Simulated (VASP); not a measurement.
# Li (Im-3m) in VASP: single point with PBE

Aim: the single point of Li with PBE.

Everything below comes from runs of VASP 6.6.1. Logs are shortened: lines on timing, memory, paths and dates and some standing lists are left out, and cuts for length are marked.

## 1. The cell of the first run

It takes space group Im-3m (No. 229, cubic). Conventional cell: a = 3.523 Å, b = 3.523 Å, c = 3.523 Å, α = 90.00°, β = 90.00°, γ = 90.00°. Within 4.0 Å of Li (site symmetry m-3m) lie 14 Li at 3.05 to 3.52 Å.

## 2. Single point, PBE (21.87 Å³/atom)

Contents of INCAR:

```
PREC = Accurate ; ENCUT = 520
EDIFF = 1E-6 ; ISMEAR = -1
SIGMA = 0.05 ; LREAL = F
LASPH = T ; NELM = 100
ALGO = Normal ; ISIF = 2
LWAVE = F ; LCHARG = F
GGA = PE ; NBANDS = 8
```

Contents of KPOINTS:

```
Automatic mesh
0
Gamma
  13 13 13
```

Contents of POSCAR:

```
Li
1.0
   -1.7615897417      1.7615897417      1.7615897417
    1.7615897417     -1.7615897417      1.7615897417
    1.7615897417      1.7615897417     -1.7615897417
Li
1
Direct
    0.0000000000      0.0000000000      0.0000000000
```

Potentials or basis: VASP PAW PBE potentials, release 64 (Li_sv).

Command:

```console
$ cat potpaw_PBE.64/Li_sv/POTCAR > POTCAR
$ mpirun -np 1 vasp_std > vasp.out
```

OUTCAR:

```text
PREC = Accurate
   ENCUT = 520
   EDIFF = 1E-6
   ISMEAR = -1
   LREAL = F
   LASPH = T
   NELM = 100
   ISIF = 2
   GGA = PE

 ion  position               nearest neighbor table
   1  0.000  0.000  0.000-

  LATTYP: Found a body centered cubic cell.
 ALAT       =     3.5231794834

  Lattice vectors:

 A1 = (  -1.7615897417,   1.7615897417,   1.7615897417)
 A2 = (   1.7615897417,  -1.7615897417,   1.7615897417)
 A3 = (   1.7615897417,   1.7615897417,  -1.7615897417)

Analysis of symmetry for initial positions (statically):
=====================================================================
 Subroutine PRICEL returns:
 Original cell was already a primitive cell.

 Routine SETGRP: Setting up the symmetry group for a
 body centered cubic supercell.

 Subroutine GETGRP returns: Found 48 space group operations
 (whereof 48 operations were pure point group operations)
 out of a pool of 48 trial point group operations.

The static configuration has the point symmetry O_h .

Analysis of symmetry for dynamics (positions and initial velocities):
=====================================================================
 Subroutine PRICEL returns:
 Original cell was already a primitive cell.

 Routine SETGRP: Setting up the symmetry group for a
 body centered cubic supercell.

 Subroutine GETGRP returns: Found 48 space group operations
 (whereof 48 operations were pure point group operations)
 out of a pool of 48 trial point group operations.

The dynamic configuration has the point symmetry O_h .

 Subroutine INISYM returns: Found 48 space group operations
 (whereof 48 operations are pure point group operations),
 and found     1 'primitive' translations

----------------------------------------------------------------------------------------

                                     Primitive cell

  volume of cell :      21.8662

  direct lattice vectors                    reciprocal lattice vectors
    -1.761589742  1.761589742  1.761589742     0.000000000  0.283834532  0.283834532
     1.761589742 -1.761589742  1.761589742     0.283834532  0.000000000  0.283834532
     1.761589742  1.761589742 -1.761589742     0.283834532  0.283834532  0.000000000

  length of vectors
     3.051162935  3.051162935  3.051162935     0.401402645  0.401402645  0.401402645

  position of ions in fractional coordinates (direct lattice)
     0.000000000  0.000000000  0.000000000

  ion indices of the primitive-cell ions
   primitive index   ion index
                 1           1

----------------------------------------------------------------------------------------

 KPOINTS: Automatic mesh

Automatic generation of k-mesh.
 Grid dimensions read from file:
 generate k-points for:   13   13   13

 Generating k-lattice:

  Cartesian coordinates                     Fractional coordinates (reciprocal lattice)
     0.000000000  0.021833426  0.021833426     0.076923077  0.000000000  0.000000000
     0.021833426  0.000000000  0.021833426     0.000000000  0.076923077  0.000000000
     0.021833426  0.021833426  0.000000000     0.000000000  0.000000000  0.076923077

  Length of vectors
     0.030877127  0.030877127  0.030877127

  Shift w.r.t. Gamma in fractional coordinates (k-lattice)
     0.000000000  0.000000000  0.000000000

 Subroutine IBZKPT returns following result:
 ===========================================

 Found     84 irreducible k-points:

 Following reciprocal coordinates:
            Coordinates               Weight
  0.000000  0.000000  0.000000      1.000000
  0.076923  0.000000  0.000000     12.000000
  0.153846  0.000000  0.000000     12.000000
  0.230769  0.000000  0.000000     12.000000
  0.307692  0.000000  0.000000     12.000000
  0.384615  0.000000  0.000000     12.000000
[... 16 lines left out ...]
  0.153846  0.076923  0.076923     24.000000
  0.230769  0.076923  0.076923     24.000000
 [... further k-points ...]
   k-points           NKPTS =     84   k-points in BZ     NKDIM =     84   number of bands    NBANDS=      8
   number of dos      NEDOS =    301   number of ions     NIONS =      1
   total plane-waves  NPLWV =  13824
   dimension x,y,z NGX =    24 NGY =   24 NGZ =   24
   dimension x,y,z NGXF=    48 NGYF=   48 NGZF=   48
   ions per type =               1
   NGX,Y,Z   is equivalent  to a cutoff of  13.08, 13.08, 13.08 a.u.
   NGXF,Y,Z  is equivalent  to a cutoff of  26.15, 26.15, 26.15 a.u.
 SYSTEM =  unknown system
   PREC   = accura    normal or accurate (medium, high low for compatibility)
   ISTART =      0    job   : 0-new  1-cont  2-samecut
   ICHARG =      2    charge: 1-file 2-atom 10-const
   ISPIN  =      1    spin polarized calculation?
   LNONCOLLINEAR =      F non collinear calculations
   LSORBIT =      F    spin-orbit coupling
   LASPH  =      T    aspherical Exc in radial PAW
   ENCUT  =  520.0 eV  38.22 Ry    6.18 a.u.   5.67  5.67  5.67*2*pi/ulx,y,z
   NELM   =    100;   NELMIN=  2; NELMDL= -5     # of ELM steps
   EDIFF  = 0.1E-05   stopping-criterion for ELM
   LREAL  =      F    real-space projection
   EDIFFG = 0.1E-04   stopping-criterion for IOM
   NSW    =      0    number of steps for IOM
   IBRION =     -1    ionic relax: 0-MD 1-quasi-New 2-CG
   NFREE  =      0    steps in history (QN), initial steepest desc. (CG)
   ISIF   =      2    stress and relaxation
   ISYM   =      2    0-nonsym 1-usesym 2-fastsym
   POTIM  = 0.5000    time-step for ionic-motion
   TEBEG  =    0.0;   TEEND  =   0.0 temperature during run
   PSTRESS=    0.0 pullay stress
   NELECT =       3.0000    total number of electrons
   NUPDOWN=      -1.0000    fix difference up-down
   EMIN   =  10.00;   EMAX   =-10.00  energy-range for DOS
   EFERMI =   0.00;   METHOD = LEGACY
   ISMEAR =    -1;   SIGMA  =   0.05  broadening in eV -4-tet -1-fermi 0-gaus
   EFERMI_NEDOS =   21; number of points for ismear=-14 and -15
   IALGO  =     38    algorithm
   IMIX   =      4    mixing-type and parameters
     AMIX     =   0.40;   BMIX     =  1.00
     AMIX_MAG =   1.60;   BMIX_MAG =  1.00
  volume/ion in A,a.u.               =      21.87       147.56
  Fermi-wavevector in a.u.,A,eV,Ry     =   0.844353  1.595595  9.700018  0.712931
  Thomas-Fermi vector in A             =   1.959367
   LORBIT       =      0    0 simple, 1 ext, 2 COOP (PROOUT), +10 PAW based schemes
   GGA     = PE    functional components
   LHFCALC =     F    Hartree Fock is set to
   AEXX    =    0.0000 exact exchange contribution
   IVDW    =     0    specifies the selected vdW correction
   LEPSILON=     F    determine dielectric tensor
   LRPA    =     F    only Hartree local field effects (RPA)
 non-spin polarized calculation
  energy-cutoff  :      520.00
  volume of cell :       21.87
 maximum number of plane-waves:       606
   NGX = 11   NGY = 11   NGZ = 11

 number of electron       2.9999993 magnetization

 Free energy of the ion-electron system (eV)
  ---------------------------------------------------
  ext. energy  EPLUGINS =         0.00000000
  ---------------------------------------------------
  free energy    TOTEN  =        -1.90268709 eV

  energy without entropy =       -1.89886655  energy(sigma->0) =       -1.90077682

 E-fermi :   0.4728     XC(G=0):  -6.8622

 val. band max:        0.4438600064   @ k =  -0.3846   0.4615   0.0769
 cond. band min:       0.5057308220   @ k =   0.4615   0.0000   0.0000
 fundamental gap:      0.0618708156
 Fermi energy:         0.4728192370

 k-point     1 :       0.0000    0.0000    0.0000
  band No.  band energies     occupation
      1     -46.2390      2.00000
      2      -3.0395      2.00000
      3      14.2521      0.00000
      4      14.2521      0.00000
      5      14.2521      0.00000
      6      18.8712      0.00000
      7      18.8714      0.00000
      8      18.8714      0.00000

 k-point     2 :       0.0769    0.0000    0.0000
  band No.  band energies     occupation
      1     -46.2382      2.00000
      2      -2.9305      2.00000
      3      13.5339      0.00000
      4      13.7452      0.00000
      5      14.0716      0.00000
      6      17.4753      0.00000
      7      17.6787      0.00000
      8      18.9892      0.00000

 k-point     3 :       0.1538    0.0000    0.0000
  band No.  band energies     occupation
      1     -46.2359      2.00000
      2      -2.6036      2.00000
      3      11.5786      0.00000
      4      12.7670      0.00000
      5      13.5794      0.00000
      6      16.2955      0.00000
      7      16.5446      0.00000
      8      18.7022      0.00000

 k-point     4 :       0.2308    0.0000    0.0000
  band No.  band energies     occupation
      1     -46.2327      2.00000
      2      -2.0598      2.00000
      3       9.2423      0.00000
      4      11.8215      0.00000
      5      12.9455      0.00000
      6      15.1654      0.00000
      7      16.2843      0.00000
      8      19.0013      0.00000

 k-point     5 :       0.3077    0.0000    0.0000
  band No.  band energies     occupation
      1     -46.2293      2.00000
      2      -1.3063      2.00000
      3       7.0174      0.00000
      4      11.0648      0.00000
      5      12.3565      0.00000
      6      14.3130      0.00000
      7      16.3077      0.00000
      8      19.7265      0.00000
[... 177 lines left out ...]
 k-point    22 :       0.0769    0.0769    0.0769
  band No.  band energies     occupation
      1     -46.2346      2.00000
      2      -2.3860      2.00000
      3      11.6623      0.00000
      4      11.6623      0.00000
      5      11.7419      0.00000
      6      16.9589      0.00000
      7      16.9589      0.00000
      8      20.2020      0.00000

 k-point    23 :       0.1538    0.0769    0.0769
  band No.  band energies     occupation
      1     -46.2318      2.00000
      2      -1.8416      2.00000
      3       9.3370      0.00000
      4      10.7075      0.00000
      5      10.9567      0.00000
      6      17.0533      0.00000
      7      17.2325      0.00000
      8      20.0594      0.00000

 k-point    24 :       0.2308    0.0769    0.0769
  band No.  band energies     occupation
      1     -46.2287      2.00000
      2      -1.0847      2.00000
      3       7.1143      0.00000
      4       9.9446      0.00000
      5      10.3400      0.00000
      6      16.8660      0.00000
      7      17.4266      0.00000
      8      20.3584      0.00000

 [... further k-points ...]
[... 5 lines left out ...]
  --------------------------------------------------------------------------------------
  -------------------------------------------------------------------------------------
  Total       -0.1375910     -0.1375910     -0.1375910      0.0000000      0.0000000     -0.0000000
  in kB      -10.0815239    -10.0815239    -10.0815239      0.0000000      0.0000000     -0.0000000
  external PRESSURE =     -10.0815239 kB  Pullay stress =       0.0000000 kB

 VOLUME and BASIS-vectors are now :
 -----------------------------------------------------------------------------
  energy-cutoff  :      520.00
  volume of cell :       21.87
      direct lattice vectors                 reciprocal lattice vectors
    -1.761589742  1.761589742  1.761589742     0.000000000  0.283834532  0.283834532
     1.761589742 -1.761589742  1.761589742     0.283834532  0.000000000  0.283834532
     1.761589742  1.761589742 -1.761589742     0.283834532  0.283834532  0.000000000

 POSITION                                       TOTAL-FORCE (eV/Angst)
 -----------------------------------------------------------------------------------
      0.00000      0.00000      0.00000        -0.000000     -0.000000     -0.000000
 -----------------------------------------------------------------------------------
    total drift:                                0.000000      0.000000     -0.000000

  FREE ENERGIE OF THE ION-ELECTRON SYSTEM (eV)
  ---------------------------------------------------
  free  energy   TOTEN  =        -1.9026870921 eV

  energy  without entropy=       -1.8988665488  energy(sigma->0) =       -1.90077682
```

Run time: 10 s. Hardware: 1 thread of Intel Xeon 8259CL, shared host; peak memory 0.13 GiB.

Results:

```
Free energy            : -1.9027 eV
Band gap on the k mesh : zero (an odd number of electrons rules out a gap without spin polarisation)
```

Caveat: the cutoff is under 1.25 times the usual one of these potentials, so pressure, stress and relaxed cells hold a basis-set (Pulay) error.
